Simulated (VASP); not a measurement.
# V2CdO4 (Fd-3m) in VASP: single point with PBE

Aim: the single point of V2CdO4 with PBE.

Program: VASP 6.6.1. These are calculated values, not measurements. Logs are shortened: lines on timing, memory, paths and dates and some standing lists are left out, and cuts for length are marked.

### 1 The structure

Symmetry: Fd-3m, No. 227, cubic system. Conventional cell: a = 8.657 Å, b = 8.657 Å, c = 8.657 Å, α = 90.00°, β = 90.00°, γ = 90.00°. Cd (site symmetry -43m) has 4 O at 2.16 Å as nearest neighbours. V (site symmetry -3m) has 6 O at 2.01 Å as nearest neighbours. O (site symmetry 3m) is surrounded by 3 V at 2.01 Å and 1 Cd at 2.16 Å.

### 2 Single point, PBE

Input file INCAR:

```
PREC = Accurate ; ENCUT = 520
EDIFF = 1E-6 ; ISMEAR = -1
SIGMA = 0.1 ; LREAL = F
LASPH = T ; NELM = 100
ALGO = Fast ; ISIF = 2
LWAVE = F ; LCHARG = F
GGA = PE ; NBANDS = 75
```

Input file KPOINTS:

```
Automatic mesh
0
Gamma
  7 7 7
```

Input file POSCAR:

```
V2CdO4
1.0
    0.0000000000      4.3285650000      4.3285650000
    4.3285650000      0.0000000000      4.3285650000
    4.3285650000      4.3285650000      0.0000000000
Cd V O
2 4 8
Direct
    0.0000000000      0.0000000000      0.0000000000
    0.2500000000      0.2500000000      0.2500000000
    0.6250000000      0.6250000000      0.6250000000
    0.1250000000      0.6250000000      0.6250000000
    0.6250000000      0.6250000000      0.1250000000
    0.6250000000      0.1250000000      0.6250000000
    0.3940000000      0.3940000000      0.3940000000
    0.4320000000      0.8560000000      0.8560000000
    0.3940000000      0.3940000000      0.8180000000
    0.8560000000      0.4320000000      0.8560000000
    0.8180000000      0.3940000000      0.3940000000
    0.8560000000      0.8560000000      0.8560000000
    0.3940000000      0.8180000000      0.3940000000
    0.8560000000      0.8560000000      0.4320000000
```

Potentials or basis: VASP PAW PBE potentials, release 64 (Cd, V_sv, O).

The run is started by

```console
$ cat potpaw_PBE.64/Cd/POTCAR potpaw_PBE.64/V_sv/POTCAR potpaw_PBE.64/O/POTCAR > POTCAR
$ mpirun -np 1 vasp_std > vasp.out
```

OUTCAR:

```text
PREC = Accurate
   ENCUT = 520
   EDIFF = 1E-6
   ISMEAR = -1
   LREAL = F
   LASPH = T
   NELM = 100
   ISIF = 2
   GGA = PE

 ion  position               nearest neighbor table
   1  0.000  0.000  0.000-  12 2.16  10 2.16   8 2.16  14 2.16   2 3.75   2 3.75   2 3.75   2 3.75

   2  0.250  0.250  0.250-   7 2.16   9 2.16  11 2.16  13 2.16   1 3.75   1 3.75   1 3.75   1 3.75

   3  0.625  0.625  0.625-   9 2.01  14 2.01  10 2.01  11 2.01  13 2.01   8 2.01
   4  0.125  0.625  0.625-   9 2.01  10 2.01  13 2.01  14 2.01   7 2.01  12 2.01
   5  0.625  0.625  0.125-   8 2.01  10 2.01  11 2.01  13 2.01  12 2.01   7 2.01
   6  0.625  0.125  0.625-   8 2.01   9 2.01  11 2.01  14 2.01  12 2.01   7 2.01
   7  0.394  0.394  0.394-   4 2.01   5 2.01   6 2.01   2 2.16
   8  0.432  0.856  0.856-   5 2.01   6 2.01   3 2.01   1 2.16
   9  0.394  0.394  0.818-   4 2.01   6 2.01   3 2.01   2 2.16
  10  0.856  0.432  0.856-   4 2.01   5 2.01   3 2.01   1 2.16
  11  0.818  0.394  0.394-   5 2.01   6 2.01   3 2.01   2 2.16
  12  0.856  0.856  0.856-   4 2.01   5 2.01   6 2.01   1 2.16
  13  0.394  0.818  0.394-   4 2.01   5 2.01   3 2.01   2 2.16
  14  0.856  0.856  0.432-   4 2.01   6 2.01   3 2.01   1 2.16

  LATTYP: Found a face centered cubic cell.
 ALAT       =     8.6571300000

  Lattice vectors:

 A1 = (   0.0000000000,   4.3285650000,   4.3285650000)
 A2 = (   4.3285650000,   0.0000000000,   4.3285650000)
 A3 = (   4.3285650000,   4.3285650000,   0.0000000000)

Analysis of symmetry for initial positions (statically):
=====================================================================
 Subroutine PRICEL returns:
 Original cell was already a primitive cell.

 Routine SETGRP: Setting up the symmetry group for a
 face centered cubic supercell.

 Subroutine GETGRP returns: Found 48 space group operations
 (whereof 24 operations were pure point group operations)
 out of a pool of 48 trial point group operations.

The static configuration has the point symmetry T_d .
 The point group associated with its full space group is O_h .

Analysis of symmetry for dynamics (positions and initial velocities):
=====================================================================
 Subroutine PRICEL returns:
 Original cell was already a primitive cell.

 Routine SETGRP: Setting up the symmetry group for a
 face centered cubic supercell.

 Subroutine GETGRP returns: Found 48 space group operations
 (whereof 24 operations were pure point group operations)
 out of a pool of 48 trial point group operations.

The dynamic configuration has the point symmetry T_d .
 The point group associated with its full space group is O_h .

 Subroutine INISYM returns: Found 48 space group operations
 (whereof 24 operations are pure point group operations),
 and found     1 'primitive' translations

----------------------------------------------------------------------------------------

                                     Primitive cell

  volume of cell :     162.2041

  direct lattice vectors                    reciprocal lattice vectors
     0.000000000  4.328565000  4.328565000    -0.115511723  0.115511723  0.115511723
     4.328565000  0.000000000  4.328565000     0.115511723 -0.115511723  0.115511723
     4.328565000  4.328565000  0.000000000     0.115511723  0.115511723 -0.115511723

  length of vectors
     6.121515329  6.121515329  6.121515329     0.200072173  0.200072173  0.200072173

  position of ions in fractional coordinates (direct lattice)
     0.000000000  0.000000000  0.000000000
     0.250000000  0.250000000  0.250000000
     0.625000000  0.625000000  0.625000000
     0.125000000  0.625000000  0.625000000
     0.625000000  0.625000000  0.125000000
     0.625000000  0.125000000  0.625000000
     0.394000000  0.394000000  0.394000000
     0.432000000  0.856000000  0.856000000
     0.394000000  0.394000000  0.818000000
     0.856000000  0.432000000  0.856000000
     0.818000000  0.394000000  0.394000000
     0.856000000  0.856000000  0.856000000
     0.394000000  0.818000000  0.394000000
     0.856000000  0.856000000  0.432000000

  ion indices of the primitive-cell ions
   primitive index   ion index
                 1           1
                 2           2
                 3           3
                 4           4
                 5           5
                 6           6
                 7           7
                 8           8
                 9           9
                10          10
                11          11
                12          12
                13          13
                14          14

----------------------------------------------------------------------------------------

 KPOINTS: Automatic mesh

Automatic generation of k-mesh.
 Grid dimensions read from file:
 generate k-points for:    7    7    7

 Generating k-lattice:

  Cartesian coordinates                     Fractional coordinates (reciprocal lattice)
    -0.016501675  0.016501675  0.016501675     0.142857143  0.000000000  0.000000000
     0.016501675 -0.016501675  0.016501675     0.000000000  0.142857143  0.000000000
     0.016501675  0.016501675 -0.016501675     0.000000000  0.000000000  0.142857143

  Length of vectors
     0.028581739  0.028581739  0.028581739

  Shift w.r.t. Gamma in fractional coordinates (k-lattice)
     0.000000000  0.000000000  0.000000000

 Subroutine IBZKPT returns following result:
 ===========================================

 Found     20 irreducible k-points:

 Following reciprocal coordinates:
            Coordinates               Weight
  0.000000  0.000000  0.000000      1.000000
  0.142857  0.000000  0.000000      8.000000
  0.285714  0.000000  0.000000      8.000000
  0.428571  0.000000  0.000000      8.000000
  0.142857  0.142857  0.000000      6.000000
  0.285714  0.142857  0.000000     24.000000
[... 12 lines left out ...]
 -0.428571  0.428571  0.142857     24.000000
 -0.285714  0.428571  0.142857     24.000000
   k-points           NKPTS =     20   k-points in BZ     NKDIM =     20   number of bands    NBANDS=     75
   number of dos      NEDOS =    301   number of ions     NIONS =     14
   total plane-waves  NPLWV = 110592
   dimension x,y,z NGX =    48 NGY =   48 NGZ =   48
   dimension x,y,z NGXF=    96 NGYF=   96 NGZF=   96
   ions per type =               2   4   8
   NGX,Y,Z   is equivalent  to a cutoff of  13.04, 13.04, 13.04 a.u.
   NGXF,Y,Z  is equivalent  to a cutoff of  26.07, 26.07, 26.07 a.u.
 SYSTEM =  unknown system
   PREC   = accura    normal or accurate (medium, high low for compatibility)
   ISTART =      0    job   : 0-new  1-cont  2-samecut
   ICHARG =      2    charge: 1-file 2-atom 10-const
   ISPIN  =      1    spin polarized calculation?
   LNONCOLLINEAR =      F non collinear calculations
   LSORBIT =      F    spin-orbit coupling
   LASPH  =      T    aspherical Exc in radial PAW
   ENCUT  =  520.0 eV  38.22 Ry    6.18 a.u.  11.38 11.38 11.38*2*pi/ulx,y,z
   NELM   =    100;   NELMIN=  2; NELMDL= -5     # of ELM steps
   EDIFF  = 0.1E-05   stopping-criterion for ELM
   LREAL  =      F    real-space projection
   EDIFFG = 0.1E-04   stopping-criterion for IOM
   NSW    =      0    number of steps for IOM
   IBRION =     -1    ionic relax: 0-MD 1-quasi-New 2-CG
   NFREE  =      0    steps in history (QN), initial steepest desc. (CG)
   ISIF   =      2    stress and relaxation
   ISYM   =      2    0-nonsym 1-usesym 2-fastsym
   POTIM  = 0.5000    time-step for ionic-motion
   TEBEG  =    0.0;   TEEND  =   0.0 temperature during run
   PSTRESS=    0.0 pullay stress
   NELECT =     124.0000    total number of electrons
   NUPDOWN=      -1.0000    fix difference up-down
   EMIN   =  10.00;   EMAX   =-10.00  energy-range for DOS
   EFERMI =   0.00;   METHOD = LEGACY
   ISMEAR =    -1;   SIGMA  =   0.10  broadening in eV -4-tet -1-fermi 0-gaus
   EFERMI_NEDOS =   21; number of points for ismear=-14 and -15
   IALGO  =     68    algorithm
   IMIX   =      4    mixing-type and parameters
     AMIX     =   0.40;   BMIX     =  1.00
     AMIX_MAG =   1.60;   BMIX_MAG =  1.00
  volume/ion in A,a.u.               =      11.59        78.19
  Fermi-wavevector in a.u.,A,eV,Ry     =   1.496907  2.828744 30.486985  2.240730
  Thomas-Fermi vector in A             =   2.608863
   LORBIT       =      0    0 simple, 1 ext, 2 COOP (PROOUT), +10 PAW based schemes
   GGA     = PE    functional components
   LHFCALC =     F    Hartree Fock is set to
   AEXX    =    0.0000 exact exchange contribution
   IVDW    =     0    specifies the selected vdW correction
   LEPSILON=     F    determine dielectric tensor
   LRPA    =     F    only Hartree local field effects (RPA)
 non-spin polarized calculation
 RMM-DIIS sequential band-by-band and
  energy-cutoff  :      520.00
  volume of cell :      162.20
 maximum number of plane-waves:      4390
 NGX is ok and might be reduce to    48
   NGX = 23   NGY = 23   NGZ = 23

 number of electron     124.0000018 magnetization

 Free energy of the ion-electron system (eV)
  ---------------------------------------------------
  ext. energy  EPLUGINS =         0.00000000
  ---------------------------------------------------
  free energy    TOTEN  =      -101.95038132 eV

  energy without entropy =     -101.33876769  energy(sigma->0) =     -101.64457451

 E-fermi :   6.6251     XC(G=0): -11.4315

 val. band max:        6.6175910099   @ k =  -0.2857   0.4286   0.1429
 cond. band min:       6.6267587391   @ k =  -0.1429   0.1429   0.0000
 fundamental gap:      0.0091677292
 Fermi energy:         6.6250892833

 k-point     1 :       0.0000    0.0000    0.0000
  band No.  band energies     occupation
      1     -58.9033      2.00000
      2     -58.8750      2.00000
      3     -58.8750      2.00000
      4     -58.8750      2.00000
      5     -33.0905      2.00000
      6     -32.8696      2.00000
[... 1529 lines left out ...]
     73       8.6552      0.00000
     74       8.6858      0.00000
 [bands above 74 left out]

------------------------ aborting loop because EDIFF is reached ----------------------------------------

  FORCE on cell =-STRESS in cart. coord.  units (eV):
  Direction    XX          YY          ZZ          XY          YZ          ZX
  --------------------------------------------------------------------------------------
  -------------------------------------------------------------------------------------
  Total        2.9599017      2.9599017      2.9599017      0.0000000      0.0000000     -0.0000000
  in kB       29.2365445     29.2365445     29.2365445      0.0000000      0.0000000     -0.0000000
  external PRESSURE =      29.2365445 kB  Pullay stress =       0.0000000 kB

 VOLUME and BASIS-vectors are now :
 -----------------------------------------------------------------------------
  energy-cutoff  :      520.00
  volume of cell :      162.20
      direct lattice vectors                 reciprocal lattice vectors
     0.000000000  4.328565000  4.328565000    -0.115511723  0.115511723  0.115511723
     4.328565000  0.000000000  4.328565000     0.115511723 -0.115511723  0.115511723
     4.328565000  4.328565000  0.000000000     0.115511723  0.115511723 -0.115511723

 POSITION                                       TOTAL-FORCE (eV/Angst)
 -----------------------------------------------------------------------------------
      0.00000      0.00000      0.00000         0.000000      0.000000      0.000000
      2.16428      2.16428      2.16428         0.000000      0.000000      0.000000
      5.41071      5.41071      5.41071         0.000000      0.000000      0.000000
      5.41071      3.24642      3.24642         0.000000      0.000000      0.000000
      3.24642      3.24642      5.41071         0.000000      0.000000      0.000000
      3.24642      5.41071      3.24642         0.000000      0.000000      0.000000
      3.41091      3.41091      3.41091        -0.204516     -0.204516     -0.204516
      7.41050      5.57519      5.57519         0.204516     -0.204516     -0.204516
      5.24622      5.24622      3.41091         0.204516      0.204516     -0.204516
      5.57519      7.41050      5.57519        -0.204516      0.204516     -0.204516
      3.41091      5.24622      5.24622        -0.204516      0.204516      0.204516
      7.41050      7.41050      7.41050         0.204516      0.204516      0.204516
      5.24622      3.41091      5.24622         0.204516     -0.204516      0.204516
      5.57519      5.57519      7.41050        -0.204516     -0.204516      0.204516
 -----------------------------------------------------------------------------------
    total drift:                                0.000000      0.000000      0.000000

  FREE ENERGIE OF THE ION-ELECTRON SYSTEM (eV)
  ---------------------------------------------------
  free  energy   TOTEN  =      -101.9503813238 eV

  energy  without entropy=     -101.3387676909  energy(sigma->0) =     -101.64457451
```

It took 10 min on 1 thread of Intel Xeon Platinum 8259CL at 2.50GHz (Skylake/Cascade Lake), shared host; peak memory 0.43 GiB.

What came out:

- Free energy: -101.9504 eV
- Pressure: 2.9 GPa
- Largest force: 0.354 eV/Å
- Band gap on the k mesh: none (metal or under the smearing width)

Forces in eV/Å, atoms in the order of the input:
```
Cd   0.000  0.000  0.000
Cd   0.000  0.000  0.000
V    0.000  0.000  0.000
V    0.000  0.000  0.000
V    0.000  0.000  0.000
V    0.000  0.000  0.000
O   -0.205 -0.205 -0.205
O    0.205 -0.205 -0.205
O    0.205  0.205 -0.205
O   -0.205  0.205 -0.205
O   -0.205  0.205  0.205
O    0.205  0.205  0.205
O    0.205 -0.205  0.205
O   -0.205 -0.205  0.205
```

Caveat: the run has no spin polarisation; semilocal functionals often make such compounds metallic where correlation or magnetic order opens a gap, which also shifts bond lengths.
